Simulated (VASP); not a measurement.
# Li (Im-3m) in VASP: notebook, part 3 of 3

VASP 6.6.1. The steps go on from the part before.

### 6 Electric field gradients, PBE

This run uses another cell than the first one, of 21.44 Å³/atom.

File INCAR:

```
SYSTEM = Li
PREC     = Accurate       ! precision mode
ENCUT    = 520            ! plane-wave cutoff, eV
EDIFF    = 1E-8           ! SCF threshold, eV
ISMEAR   = 0              ! smearing method
SIGMA    = 0.15           ! smearing width, eV
LREAL    = .FALSE.        ! projectors in reciprocal space
LASPH    = .TRUE.         ! aspherical terms in the spheres
NELM     = 80             ! most SCF steps
ALGO     = Normal         ! electronic algorithm
ISIF     = 2              ! what is computed and relaxed
LWAVE    = .FALSE.        ! write WAVECAR
LCHARG   = .FALSE.        ! write CHGCAR
GGA      = PE             ! functional
LEFG     = .TRUE.       
NBANDS   = 8              ! bands
```

File KPOINTS:

```
regular mesh
0
G
  13 13 13
  0 0 0
```

File POSCAR:

```
Li
1.0
   -1.7500000000      1.7500000000      1.7500000000
    1.7500000000     -1.7500000000      1.7500000000
    1.7500000000      1.7500000000     -1.7500000000
Li
1
Direct
    0.0000000000      0.0000000000      0.0000000000
```

Potentials or basis: VASP PAW PBE potentials, release 64 (Li_sv).

The run is started by

```bash
cat potpaw_PBE.64/Li_sv/POTCAR > POTCAR
mpirun -np 1 vasp_std > vasp.out
```

OUTCAR:

```text
SYSTEM = Li
   PREC = Accurate
   ENCUT = 520
   EDIFF = 1E-8
   ISMEAR = 0
   LREAL = .FALSE.
   LASPH = .TRUE.
   NELM = 80
   ISIF = 2
   GGA = PE

 ion  position               nearest neighbor table
   1  0.000  0.000  0.000-

  LATTYP: Found a body centered cubic cell.
 ALAT       =     3.5000000000

  Lattice vectors:

 A1 = (  -1.7500000000,   1.7500000000,   1.7500000000)
 A2 = (   1.7500000000,  -1.7500000000,   1.7500000000)
 A3 = (   1.7500000000,   1.7500000000,  -1.7500000000)

Analysis of symmetry for initial positions (statically):
=====================================================================
 Subroutine PRICEL returns:
 Original cell was already a primitive cell.

 Routine SETGRP: Setting up the symmetry group for a
 body centered cubic supercell.

[... 445 lines left out ...]
  external PRESSURE =      -7.9034109 kB  Pullay stress =       0.0000000 kB

 VOLUME and BASIS-vectors are now :
 -----------------------------------------------------------------------------
  energy-cutoff  :      520.00
  volume of cell :       21.44
      direct lattice vectors                 reciprocal lattice vectors
    -1.750000000  1.750000000  1.750000000     0.000000000  0.285714286  0.285714286
     1.750000000 -1.750000000  1.750000000     0.285714286  0.000000000  0.285714286
     1.750000000  1.750000000 -1.750000000     0.285714286  0.285714286  0.000000000

 POSITION                                       TOTAL-FORCE (eV/Angst)
 -----------------------------------------------------------------------------------
      0.00000      0.00000      0.00000         0.000000     -0.000000      0.000000
 -----------------------------------------------------------------------------------
    total drift:                               -0.000000      0.000000     -0.000000

  FREE ENERGIE OF THE ION-ELECTRON SYSTEM (eV)
  ---------------------------------------------------
  free  energy   TOTEN  =        -1.9055032899 eV

  energy  without entropy=       -1.9003590817  energy(sigma->0) =       -1.90293119

 Electric field gradients (V/A^2)
---------------------------------------------------------------------
 ion       V_xx      V_yy      V_zz      V_xy      V_xz      V_yz
---------------------------------------------------------------------
   1      -0.000    -0.000    -0.000     0.004     0.004     0.004
---------------------------------------------------------------------

 Electric field gradients after diagonalization (V/A^2)
 (convention: |V_zz| > |V_xx| > |V_yy|)
----------------------------------------------------------------------
 ion       V_xx      V_yy      V_zz     asymmetry (V_yy - V_xx)/ V_zz
----------------------------------------------------------------------
   1      -0.004    -0.004     0.008       0.000
----------------------------------------------------------------------

           NMR quadrupolar parameters

 Cq : quadrupolar parameter    Cq=e*Q*V_zz/h
 eta: asymmetry parameters     (V_yy - V_xx)/ V_zz
 Q  : nuclear electric quadrupole moment in mb (millibarn)
----------------------------------------------------------------------
 ion       Cq(MHz)       eta       Q (mb)
----------------------------------------------------------------------
   1       0.000       0.000       1.000
----------------------------------------------------------------------
```

It took 16 s on 1 thread of Intel Xeon 8259CL, shared host; peak memory 0.13 GiB.

Results:

```yaml
Free_energy: -1.9055 eV
Band_gap_on_the_k_mesh: zero (an odd number of electrons rules out a gap without spin polarisation)
Largest_electric_field_gradient_by_atom: zero within the noise of the run
```

Caveat: the cutoff is under 1.25 times the usual one of these potentials, so pressure, stress and relaxed cells hold a basis-set (Pulay) error.

### 7 Electric field gradients, PBE (21.87 Å³/atom)

This run uses another cell than the first one, of 21.87 Å³/atom.

File INCAR:

```
SYSTEM = Li
PREC = Accurate
ENCUT = 520
EDIFF = 1E-8
ISMEAR = -1
SIGMA = 0.05
LREAL = .False.
LASPH = .True.
NELM = 60
ALGO = Normal
ISIF = 2
LWAVE = .False.
LCHARG = .False.
GGA = PE
LEFG = .True.
NBANDS = 8
```

File KPOINTS:

```
Automatic mesh
0
Gamma
  13 13 13
  0 0 0
```

File POSCAR:

```
Li
1.0
   -1.7615897417      1.7615897417      1.7615897417
    1.7615897417     -1.7615897417      1.7615897417
    1.7615897417      1.7615897417     -1.7615897417
Li
1
Direct
    0.0000000000      0.0000000000      0.0000000000
```

Potentials or basis: VASP PAW PBE potentials, release 64 (Li_sv).

The run is started by

```bash
cat potpaw_PBE.64/Li_sv/POTCAR > POTCAR
mpirun -np 1 vasp_std > vasp.out
```

OUTCAR:

```text
SYSTEM = Li
   PREC = Accurate
   ENCUT = 520
   EDIFF = 1E-8
   ISMEAR = -1
   LREAL = .False.
   LASPH = .True.
   NELM = 60
   ISIF = 2
   GGA = PE

 ion  position               nearest neighbor table
   1  0.000  0.000  0.000-

  LATTYP: Found a body centered cubic cell.
 ALAT       =     3.5231794834

  Lattice vectors:

 A1 = (  -1.7615897417,   1.7615897417,   1.7615897417)
 A2 = (   1.7615897417,  -1.7615897417,   1.7615897417)
 A3 = (   1.7615897417,   1.7615897417,  -1.7615897417)

Analysis of symmetry for initial positions (statically):
=====================================================================
 Subroutine PRICEL returns:
 Original cell was already a primitive cell.

 Routine SETGRP: Setting up the symmetry group for a
 body centered cubic supercell.

 Subroutine GETGRP returns: Found 48 space group operations
 (whereof 48 operations were pure point group operations)
 out of a pool of 48 trial point group operations.

The static configuration has the point symmetry O_h .

Analysis of symmetry for dynamics (positions and initial velocities):
=====================================================================
 Subroutine PRICEL returns:
 Original cell was already a primitive cell.

 Routine SETGRP: Setting up the symmetry group for a
 body centered cubic supercell.

 Subroutine GETGRP returns: Found 48 space group operations
 (whereof 48 operations were pure point group operations)
 out of a pool of 48 trial point group operations.

The dynamic configuration has the point symmetry O_h .

 Subroutine INISYM returns: Found 48 space group operations
 (whereof 48 operations are pure point group operations),
 and found     1 'primitive' translations

----------------------------------------------------------------------------------------

                                     Primitive cell

  volume of cell :      21.8662

  direct lattice vectors                    reciprocal lattice vectors
    -1.761589742  1.761589742  1.761589742     0.000000000  0.283834532  0.283834532
     1.761589742 -1.761589742  1.761589742     0.283834532  0.000000000  0.283834532
     1.761589742  1.761589742 -1.761589742     0.283834532  0.283834532  0.000000000

  length of vectors
     3.051162935  3.051162935  3.051162935     0.401402645  0.401402645  0.401402645

  position of ions in fractional coordinates (direct lattice)
     0.000000000  0.000000000  0.000000000

  ion indices of the primitive-cell ions
   primitive index   ion index
                 1           1

----------------------------------------------------------------------------------------

 KPOINTS: Automatic mesh

Automatic generation of k-mesh.
 Grid dimensions read from file:
 generate k-points for:   13   13   13

 Generating k-lattice:

  Cartesian coordinates                     Fractional coordinates (reciprocal lattice)
     0.000000000  0.021833426  0.021833426     0.076923077  0.000000000  0.000000000
     0.021833426  0.000000000  0.021833426     0.000000000  0.076923077  0.000000000
[... 60 lines left out ...]
   EDIFFG = 0.1E-06   stopping-criterion for IOM
   NSW    =      0    number of steps for IOM
   IBRION =     -1    ionic relax: 0-MD 1-quasi-New 2-CG
   NFREE  =      0    steps in history (QN), initial steepest desc. (CG)
   ISIF   =      2    stress and relaxation
   ISYM   =      2    0-nonsym 1-usesym 2-fastsym
   POTIM  = 0.5000    time-step for ionic-motion
   TEBEG  =    0.0;   TEEND  =   0.0 temperature during run
   PSTRESS=    0.0 pullay stress
   NELECT =       3.0000    total number of electrons
   NUPDOWN=      -1.0000    fix difference up-down
   EMIN   =  10.00;   EMAX   =-10.00  energy-range for DOS
   EFERMI =   0.00;   METHOD = LEGACY
   ISMEAR =    -1;   SIGMA  =   0.05  broadening in eV -4-tet -1-fermi 0-gaus
   EFERMI_NEDOS =   21; number of points for ismear=-14 and -15
   IALGO  =     38    algorithm
   IMIX   =      4    mixing-type and parameters
     AMIX     =   0.40;   BMIX     =  1.00
     AMIX_MAG =   1.60;   BMIX_MAG =  1.00
  volume/ion in A,a.u.               =      21.87       147.56
  Fermi-wavevector in a.u.,A,eV,Ry     =   0.844353  1.595595  9.700018  0.712931
  Thomas-Fermi vector in A             =   1.959367
   LORBIT       =      0    0 simple, 1 ext, 2 COOP (PROOUT), +10 PAW based schemes
   GGA     = PE    functional components
   LHFCALC =     F    Hartree Fock is set to
   AEXX    =    0.0000 exact exchange contribution
   IVDW    =     0    specifies the selected vdW correction
   LEPSILON=     F    determine dielectric tensor
   LRPA    =     F    only Hartree local field effects (RPA)
 non-spin polarized calculation
  energy-cutoff  :      520.00
  volume of cell :       21.87
 maximum number of plane-waves:       606
   NGX = 11   NGY = 11   NGZ = 11

 number of electron       2.9999993 magnetization

 Free energy of the ion-electron system (eV)
  ---------------------------------------------------
  ext. energy  EPLUGINS =         0.00000000
  ---------------------------------------------------
  free energy    TOTEN  =        -1.90268378 eV

  energy without entropy =       -1.89886357  energy(sigma->0) =       -1.90077367

 E-fermi :   0.4727     XC(G=0):  -6.8624

 val. band max:        0.4436828291   @ k =  -0.3846   0.4615   0.0769
 cond. band min:       0.5055964663   @ k =   0.4615   0.0000   0.0000
 fundamental gap:      0.0619136372
 Fermi energy:         0.4726564932

 k-point     1 :       0.0000    0.0000    0.0000
  band No.  band energies     occupation
      1     -46.2409      2.00000
      2      -3.0397      2.00000
      3      14.2518      0.00000
      4      14.2518      0.00000
      5      14.2518      0.00000
      6      18.8712      0.00000
      7      18.8712      0.00000
      8      18.8712      0.00000
[... 243 lines left out ...]
 k-point    24 :       0.2308    0.0769    0.0769
  band No.  band energies     occupation
      1     -46.2306      2.00000
      2      -1.0849      2.00000
      3       7.1141      0.00000
      4       9.9443      0.00000
      5      10.3398      0.00000
      6      16.8658      0.00000
      7      17.4263      0.00000
      8      20.3582      0.00000

 [... further k-points ...]
[... 5 lines left out ...]
  --------------------------------------------------------------------------------------
  -------------------------------------------------------------------------------------
  Total       -0.1375682     -0.1375682     -0.1375682      0.0000000      0.0000000      0.0000000
  in kB      -10.0798527    -10.0798527    -10.0798527      0.0000000      0.0000000      0.0000000
  external PRESSURE =     -10.0798527 kB  Pullay stress =       0.0000000 kB

 VOLUME and BASIS-vectors are now :
 -----------------------------------------------------------------------------
  energy-cutoff  :      520.00
  volume of cell :       21.87
      direct lattice vectors                 reciprocal lattice vectors
    -1.761589742  1.761589742  1.761589742     0.000000000  0.283834532  0.283834532
     1.761589742 -1.761589742  1.761589742     0.283834532  0.000000000  0.283834532
     1.761589742  1.761589742 -1.761589742     0.283834532  0.283834532  0.000000000

 POSITION                                       TOTAL-FORCE (eV/Angst)
 -----------------------------------------------------------------------------------
      0.00000      0.00000      0.00000         0.000000      0.000000      0.000000
 -----------------------------------------------------------------------------------
    total drift:                                0.000000      0.000000     -0.000000

  FREE ENERGIE OF THE ION-ELECTRON SYSTEM (eV)
  ---------------------------------------------------
  free  energy   TOTEN  =        -1.9026837766 eV

  energy  without entropy=       -1.8988635708  energy(sigma->0) =       -1.90077367

 Electric field gradients (V/A^2)
---------------------------------------------------------------------
 ion       V_xx      V_yy      V_zz      V_xy      V_xz      V_yz
---------------------------------------------------------------------
   1       0.000    -0.000    -0.000     0.003     0.003     0.003
---------------------------------------------------------------------

 Electric field gradients after diagonalization (V/A^2)
 (convention: |V_zz| > |V_xx| > |V_yy|)
----------------------------------------------------------------------
 ion       V_xx      V_yy      V_zz     asymmetry (V_yy - V_xx)/ V_zz
----------------------------------------------------------------------
   1      -0.003    -0.003     0.005       0.000
----------------------------------------------------------------------

           NMR quadrupolar parameters

 Cq : quadrupolar parameter    Cq=e*Q*V_zz/h
 eta: asymmetry parameters     (V_yy - V_xx)/ V_zz
 Q  : nuclear electric quadrupole moment in mb (millibarn)
----------------------------------------------------------------------
 ion       Cq(MHz)       eta       Q (mb)
----------------------------------------------------------------------
   1       0.000       0.000       1.000
----------------------------------------------------------------------
```

stdout:

```text
POSCAR found type information on POSCAR Li
 POSCAR found :  1 types and       1 ions
 scaLAPACK will be used
 LDA part: xc-table for (Slater+PW92), standard interpolation
 POSCAR, INCAR and KPOINTS ok, starting setup
 FFT: planning ... GRIDC
 FFT: planning ... GRID_SOFT
 FFT: planning ... GRID
 WAVECAR not read
 entering main loop
ion   1
```

Wall time 13 s (1 thread of Intel Xeon 8259CL, shared host); peak memory 0.13 GiB.

What came out:

* Free energy: -1.9027 eV
* Band gap on the k mesh: zero (an odd number of electrons rules out a gap without spin polarisation)
* Largest electric field gradient by atom: zero within the noise of the run

Levels at points of the mesh, in eV from the Fermi level:
```csv
k point,band 1,band 2,band 3,band 4,band 5
"(0.00, 0.00, 0.00)",-46.71,-3.51,13.78,13.78,13.78
```

Caveat: the cutoff is under 1.25 times the usual one of these potentials, so pressure, stress and relaxed cells hold a basis-set (Pulay) error.

### 8 The runs side by side

| level | cell | smearing | gap on the mesh (eV) |
| --- | --- | --- | --- |
| r2SCAN | a = 2.990 Å, angles 109.5°, 1 atom | fermi-dirac 0.05 eV | none |
| PBE | a = 2.990 Å, angles 109.5°, 1 atom | fermi-dirac 0.05 eV | none |
| PBE | a = 3.031 Å, angles 109.5°, 1 atom | fermi-dirac 0.05 eV | none |
| PBE | a = 3.011 Å, angles 109.5°, 1 atom | fermi-dirac 0.05 eV | none |
| PBE | a = 3.031 Å, angles 109.5°, 1 atom | gaussian 0.15 eV | none |
| PBE | a = 3.051 Å, angles 109.5°, 1 atom | fermi-dirac 0.05 eV | none |

Alike in all rows: task electric field gradients; potentials or basis VASP PAW PBE potentials, release 64 (Li_sv); no spin polarisation; k mesh 13 × 13 × 13; cutoff (eV) 520.

Caveats: the cutoff is under 1.25 times the usual one of these potentials, so pressure, stress and relaxed cells hold a basis-set (Pulay) error; the PAW data sets were made with another functional, which shifts forces and pressure a little (at least some runs).

Total energies depend on the potentials used, so only differences within one code and one set of settings carry meaning.
